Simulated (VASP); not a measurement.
# Bi4Te3 (Pilsenite) with LDA: from relaxation to properties, part 2 of 2

What structure and properties does LDA give Bi4Te3 (Pilsenite), and how near are they to the measured ones? The start is a cell from a database of measured crystal structures.

VASP 6.6.1; LDA; plane waves and PAW (Bi_d, Te).

So far. Step 4 (Single point with fields (LDA)): In this run the pressure is -0.04 GPa, small enough to go on. Step 5 (Bands along the symmetry lines (LDA)): There is no gap at this level; the bands overlap by 0.03 eV. The relaxed cell has a = 4.413, c = 40.984 Å (conventional setting).

## (6) Density of states (LDA) (continued)

The density of states has structure finer than the step of the table below, so its rows give means over 0.5 eV, whole bins alone (the curve runs from -12.0 to 2.19 eV). Peaks (eV: height): total -11.08: 7.29, -3.19: 6.29, -2.16: 6.55, 0.79: 6.56; Bi p -2.83: 1.27, -0.69: 1.77, 0.79: 2.16, 2.04: 1.60; Te p -3.78: 1.49, -3.19: 1.55, -2.16: 1.80, -1.57: 1.79; Bi s -11.08: 2.46, -10.71: 1.53, -10.27: 1.91, -9.68: 1.97; Te s -11.45: 2.32, -11.23: 2.80, -10.27: 1.30.

States under -12.0 eV and over 2.2 eV are left out. The density of states by energy, zero at the valence-band top; means over each step; values in states/eV/cell:

| energy (eV) | total | Bi p | Te p | Bi s | Te s | Bi d | Te d |
| --- | --- | --- | --- | --- | --- | --- | --- |
| -11.5 | 3.96 | 0.0660 | 0.0145 | 1.13 | 1.51 | 0.0136 | 0.00184 |
| -11.0 | 4.03 | 0.0621 | 0.0202 | 1.24 | 1.53 | 0.0194 | 0.00174 |
| -10.5 | 3.00 | 0.0357 | 0.0315 | 1.19 | 0.955 | 0.0102 | 0.00301 |
| -10.0 | 3.44 | 0.0473 | 0.0367 | 1.65 | 0.860 | 0.0115 | 0.00290 |
| -9.5 | 2.28 | 0.0369 | 0.0188 | 1.32 | 0.399 | 0.00886 | 0.00157 |
| -9.0 | 1.36 | 0.0216 | 0.0143 | 0.785 | 0.259 | 0.00338 | 3.6e-4 |
| -8.5 | 0.690 | 0.0105 | 0.00626 | 0.417 | 0.134 | 9.2e-4 | 0 |
| -8.0 | 0.296 | 0.00340 | 0.00178 | 0.179 | 0.0681 | 1.8e-5 | 0 |
| -7.5 | 0.00106 | 6.0e-6 | 0 | 6.3e-4 | 2.9e-4 | 0 | 0 |
| -7.0 | 0 | 0 | 0 | 0 | 0 | 0 | 0 |
| -6.5 | 0 | 0 | 0 | 0 | 0 | 0 | 0 |
| -6.0 | 0 | 0 | 0 | 0 | 0 | 0 | 0 |
| -5.5 | 1.26 | 0.222 | 0.263 | 0.00266 | 0.0100 | 0.00225 | 0.00135 |
| -5.0 | 2.06 | 0.375 | 0.441 | 0.0100 | 0.0122 | 0.00601 | 0.00367 |
| -4.5 | 3.93 | 0.738 | 0.854 | 0.0324 | 0.0296 | 0.0174 | 0.00879 |
| -4.0 | 5.29 | 1.00 | 1.25 | 0.0486 | 0.0397 | 0.0251 | 0.0129 |
| -3.5 | 5.58 | 1.09 | 1.34 | 0.0681 | 0.0451 | 0.0342 | 0.0168 |
| -3.0 | 5.96 | 1.20 | 1.45 | 0.0982 | 0.0581 | 0.0441 | 0.0207 |
| -2.5 | 5.01 | 1.01 | 1.23 | 0.109 | 0.0573 | 0.0480 | 0.0191 |
| -2.0 | 5.65 | 0.937 | 1.57 | 0.183 | 0.0553 | 0.0747 | 0.0190 |
| -1.5 | 4.66 | 0.830 | 1.33 | 0.157 | 0.0388 | 0.0702 | 0.0166 |
| -1.0 | 4.99 | 1.27 | 1.11 | 0.183 | 0.0532 | 0.0756 | 0.0248 |
| -0.5 | 3.45 | 1.10 | 0.539 | 0.135 | 0.0642 | 0.0410 | 0.0250 |
| 0.0 | 0.268 | 0.0966 | 0.0228 | 0.00942 | 0.0114 | 0.00195 | 0.00325 |
| 0.5 | 3.26 | 1.07 | 0.382 | 0.0679 | 0.120 | 0.0337 | 0.0601 |
| 1.0 | 5.65 | 1.84 | 0.780 | 0.113 | 0.144 | 0.0649 | 0.117 |
| 1.5 | 3.91 | 1.22 | 0.692 | 0.0795 | 0.0712 | 0.0468 | 0.0749 |

## (7) Optical spectrum (LDA)

LOPTICS sums transitions from filled to empty bands. NBANDS is raised for it.

The input, INCAR:

```
SYSTEM = Bi4Te3
PREC = Accurate
ENCUT = 400
EDIFF = 1E-06
NELM = 100
ISMEAR = 1
SIGMA = 0.2
LREAL = .FALSE.
ALGO = Normal
GGA = CA
NBANDS = 95
LORBIT = 11
LWAVE = .FALSE.
LCHARG = .FALSE.
KPAR = 4
LOPTICS = .TRUE.
NEDOS = 1500
CSHIFT = 0.1
```

The input, POSCAR:

```
Bi4Te3
1.0
   -4.4132704919      0.0000000000      0.0000000000
    2.2066352460     -3.8220043598      0.0000000000
    2.2066352460      1.2740014533     13.6614432553
Bi Te
4 3
Direct
    0.4289715997      0.7144857998      0.1434573995
    0.5710284003      0.2855142002      0.8565426005
    0.2929815988      0.1464907994      0.4394723981
    0.7070184012      0.8535092006      0.5605276019
    0.0000000000      0.0000000000      0.0000000000
    0.8451443763      0.4225721882      0.2677165645
    0.1548556237      0.5774278118      0.7322834355
```

The input, KPOINTS:

```
Automatic mesh
0
Gamma
11 11 11
0 0 0
```

The projector-augmented-wave data sets are Bi_d and Te (LDA family, release 64).

Run with:

```bash
$ mpirun -np 4 vasp_std
```

Elapsed: 5.4 min, on 4 MPI ranks of AMD EPYC 9R45, shared host; peak memory 12 GiB.

With so small a gap the low-energy part of the spectrum hangs on the few k-points near the gap and is not converged. These are independent-particle spectra without excitons or local fields, and fine structure depends on the mesh and on CSHIFT.

This step gave:

```yaml
electronic_steps: 13
bands: 95
energy_at_zero_smearing: -30.76 eV
fermi_energy: 6.739 eV
pressure: -0.03761 GPa
```

The imaginary dielectric function has structure finer than the step of the table below, so its rows give means over 1 eV, whole bins alone (the curve runs from 0 to 25.0 eV). Peaks (eV: height): xx 1.2: 90.6; zz 1.5: 96.2.

The imaginary dielectric function by photon energy; means over each step:

| photon energy (eV) | xx | zz |
| --- | --- | --- |
| 1 | 73.0 | 53.9 |
| 2 | 33.6 | 52.2 |
| 3 | 9.10 | 9.68 |
| 4 | 3.54 | 3.65 |
| 5 | 2.75 | 2.60 |
| 6 | 4.47 | 3.55 |
| 7 | 5.11 | 4.94 |
| 8 | 2.80 | 3.03 |
| 9 | 1.65 | 1.64 |
| 10 | 1.19 | 1.20 |
| 11 | 0.918 | 0.931 |
| 12 | 0.760 | 0.745 |
| 13 | 0.694 | 0.689 |
| 14 | 0.585 | 0.590 |
| 15 | 0.551 | 0.543 |
| 16 | 0.337 | 0.322 |
| 17 | 0.207 | 0.200 |
| 18 | 0.161 | 0.163 |
| 19 | 0.104 | 0.111 |
| 20 | 0.0683 | 0.0684 |
| 21 | 0.0448 | 0.0440 |
| 22 | 0.0326 | 0.0309 |
| 23 | 0.0756 | 0.0794 |
| 24 | 0.225 | 0.232 |

Table of real dielectric function by photon energy:

| photon energy (eV) | xx | zz |
| --- | --- | --- |
| 0 | 123 | 107 |
| 1 | 49.0 | 57.0 |
| 2 | -26.2 | -36.8 |
| 3 | -11.8 | -14.7 |
| 4 | -5.39 | -6.96 |
| 5 | -1.44 | -2.54 |
| 6 | 0.154 | -0.00435 |
| 7 | -2.72 | -1.62 |
| 8 | -2.69 | -2.80 |
| 9 | -1.92 | -2.08 |
| 10 | -1.24 | -1.33 |
| 11 | -0.913 | -0.984 |
| 12 | -0.577 | -0.664 |
| 13 | -0.357 | -0.398 |
| 14 | -0.284 | -0.309 |
| 15 | -0.167 | -0.234 |
| 16 | -0.184 | -0.208 |
| 17 | 0.0418 | 0.0227 |
| 18 | 0.147 | 0.133 |
| 19 | 0.266 | 0.248 |
| 20 | 0.373 | 0.352 |
| 21 | 0.475 | 0.457 |
| 22 | 0.580 | 0.568 |
| 23 | 0.722 | 0.707 |
| 24 | 0.794 | 0.776 |

## (8) Self-consistent run (LDA), changed input

A single point gives energy, forces and stress at these settings. Some settings are moved from the usual, to see what they do.

The input, INCAR:

```
SYSTEM = Bi4Te3
PREC = Accurate
ENCUT = 400
EDIFF = 1E-06
NELM = 100
ISMEAR = 1
SIGMA = 0.2
LREAL = .FALSE.
ALGO = VeryFast
GGA = CA
NBANDS = 48
LORBIT = 11
LWAVE = .FALSE.
LCHARG = .FALSE.
KPAR = 4
ISIF = 2
```

POSCAR is that of step 7.

The input, KPOINTS:

```
Automatic mesh
0
Gamma
4 4 4
0 0 0
```

Run with:

```bash
$ mpirun -np 4 vasp_std
```

The job ended after 21 s (4 MPI ranks; peak memory 0.95 GiB; 79 s of CPU time).

The run converged; its settings lie outside those of the reference runs, so its numbers are set aside.

Against the sound run on this cell (optical spectrum (LDA)) the energy at zero smearing moves by -8.5 meV an atom and the pressure by -0.08 GPa.

Settings moved from the usual: ALGO = VeryFast and k-mesh = 4×4×4.

The mesh holds 13 irreducible points against 146. ALGO acts on the way to self-consistency or on speed; a fully converged result doesn't depend on them, though slow mixing can meet EDIFF with the stress still off.

## (9) Results

| Quantity | Value |
| --- | --- |
| relaxed volume | 32.92 Å³/atom |
| relaxed conventional cell a, b, c | 4.413, 4.413, 40.984 Å; angles 90.0, 90.0, 120.0° |
| space group after relaxing, within 0.02 Å | R-3m (No. 166) |
| band gap | none; bands overlap by 0.03 eV |

With LDA, Bi4Te3 (Pilsenite) relaxes to 32.92 Å³/atom in space group R-3m (held by the symmetry of the run) and has bands that overlap by only 0.03 eV (a semimetal, or a small gap that this level closes). Against the listed cell the volume lies -3.8 % (a -0.8 %, c -2.2 %). Bands along the symmetry lines (LDA): Of the bands kept, 1 crosses the Fermi level on this path. Spin-orbit coupling is left out, and with elements this heavy it would split and shift bands near the Fermi level. No search among competing phases was made, and a listed structure need not be the one stable at ambient conditions. All values are for a static lattice at zero temperature.

Calculation against experiment:

| quantity | measured | LDA |
| --- | --- | --- |
| lattice constant a (Å) | 4.451 | 4.413 (-0.8 %) |
| lattice constant c (Å) | 41.888 | 40.984 (-2.2 %) |

Measured values from arxiv:2204.08856 (2022).

Verdict: The lattice constant a is off by -0.8 %: fair agreement. The lattice constant c is off by -2.2 %: a clear miss. The grades are ours: good and fair within 0.7 and 1.5 % for the lattice constant a and 0.8 and 2 % for the lattice constant c. For lattice constants the calculation has a static lattice, without zero-point motion or thermal expansion.

[Lines on the potential files, build, host, timing and source positions are cut from VASP's logs without a mark.]

[Logs are printed without paths, hosts, clocks, repeated set-up lines and the standing remarks that a program may print on its own settings, such as how far it seeks lower states.]

[Hosts, paths, dates, database ids (printed as entryN), source tags and the programs' standing remarks are cut or masked in the printed files.]

[A measured line is paired with the nearest computed mode of its activity, which favours agreement.]

[In band tables of VASP the shares of atoms and orbitals are scaled to a sum of 1 inside the atoms' spheres.]
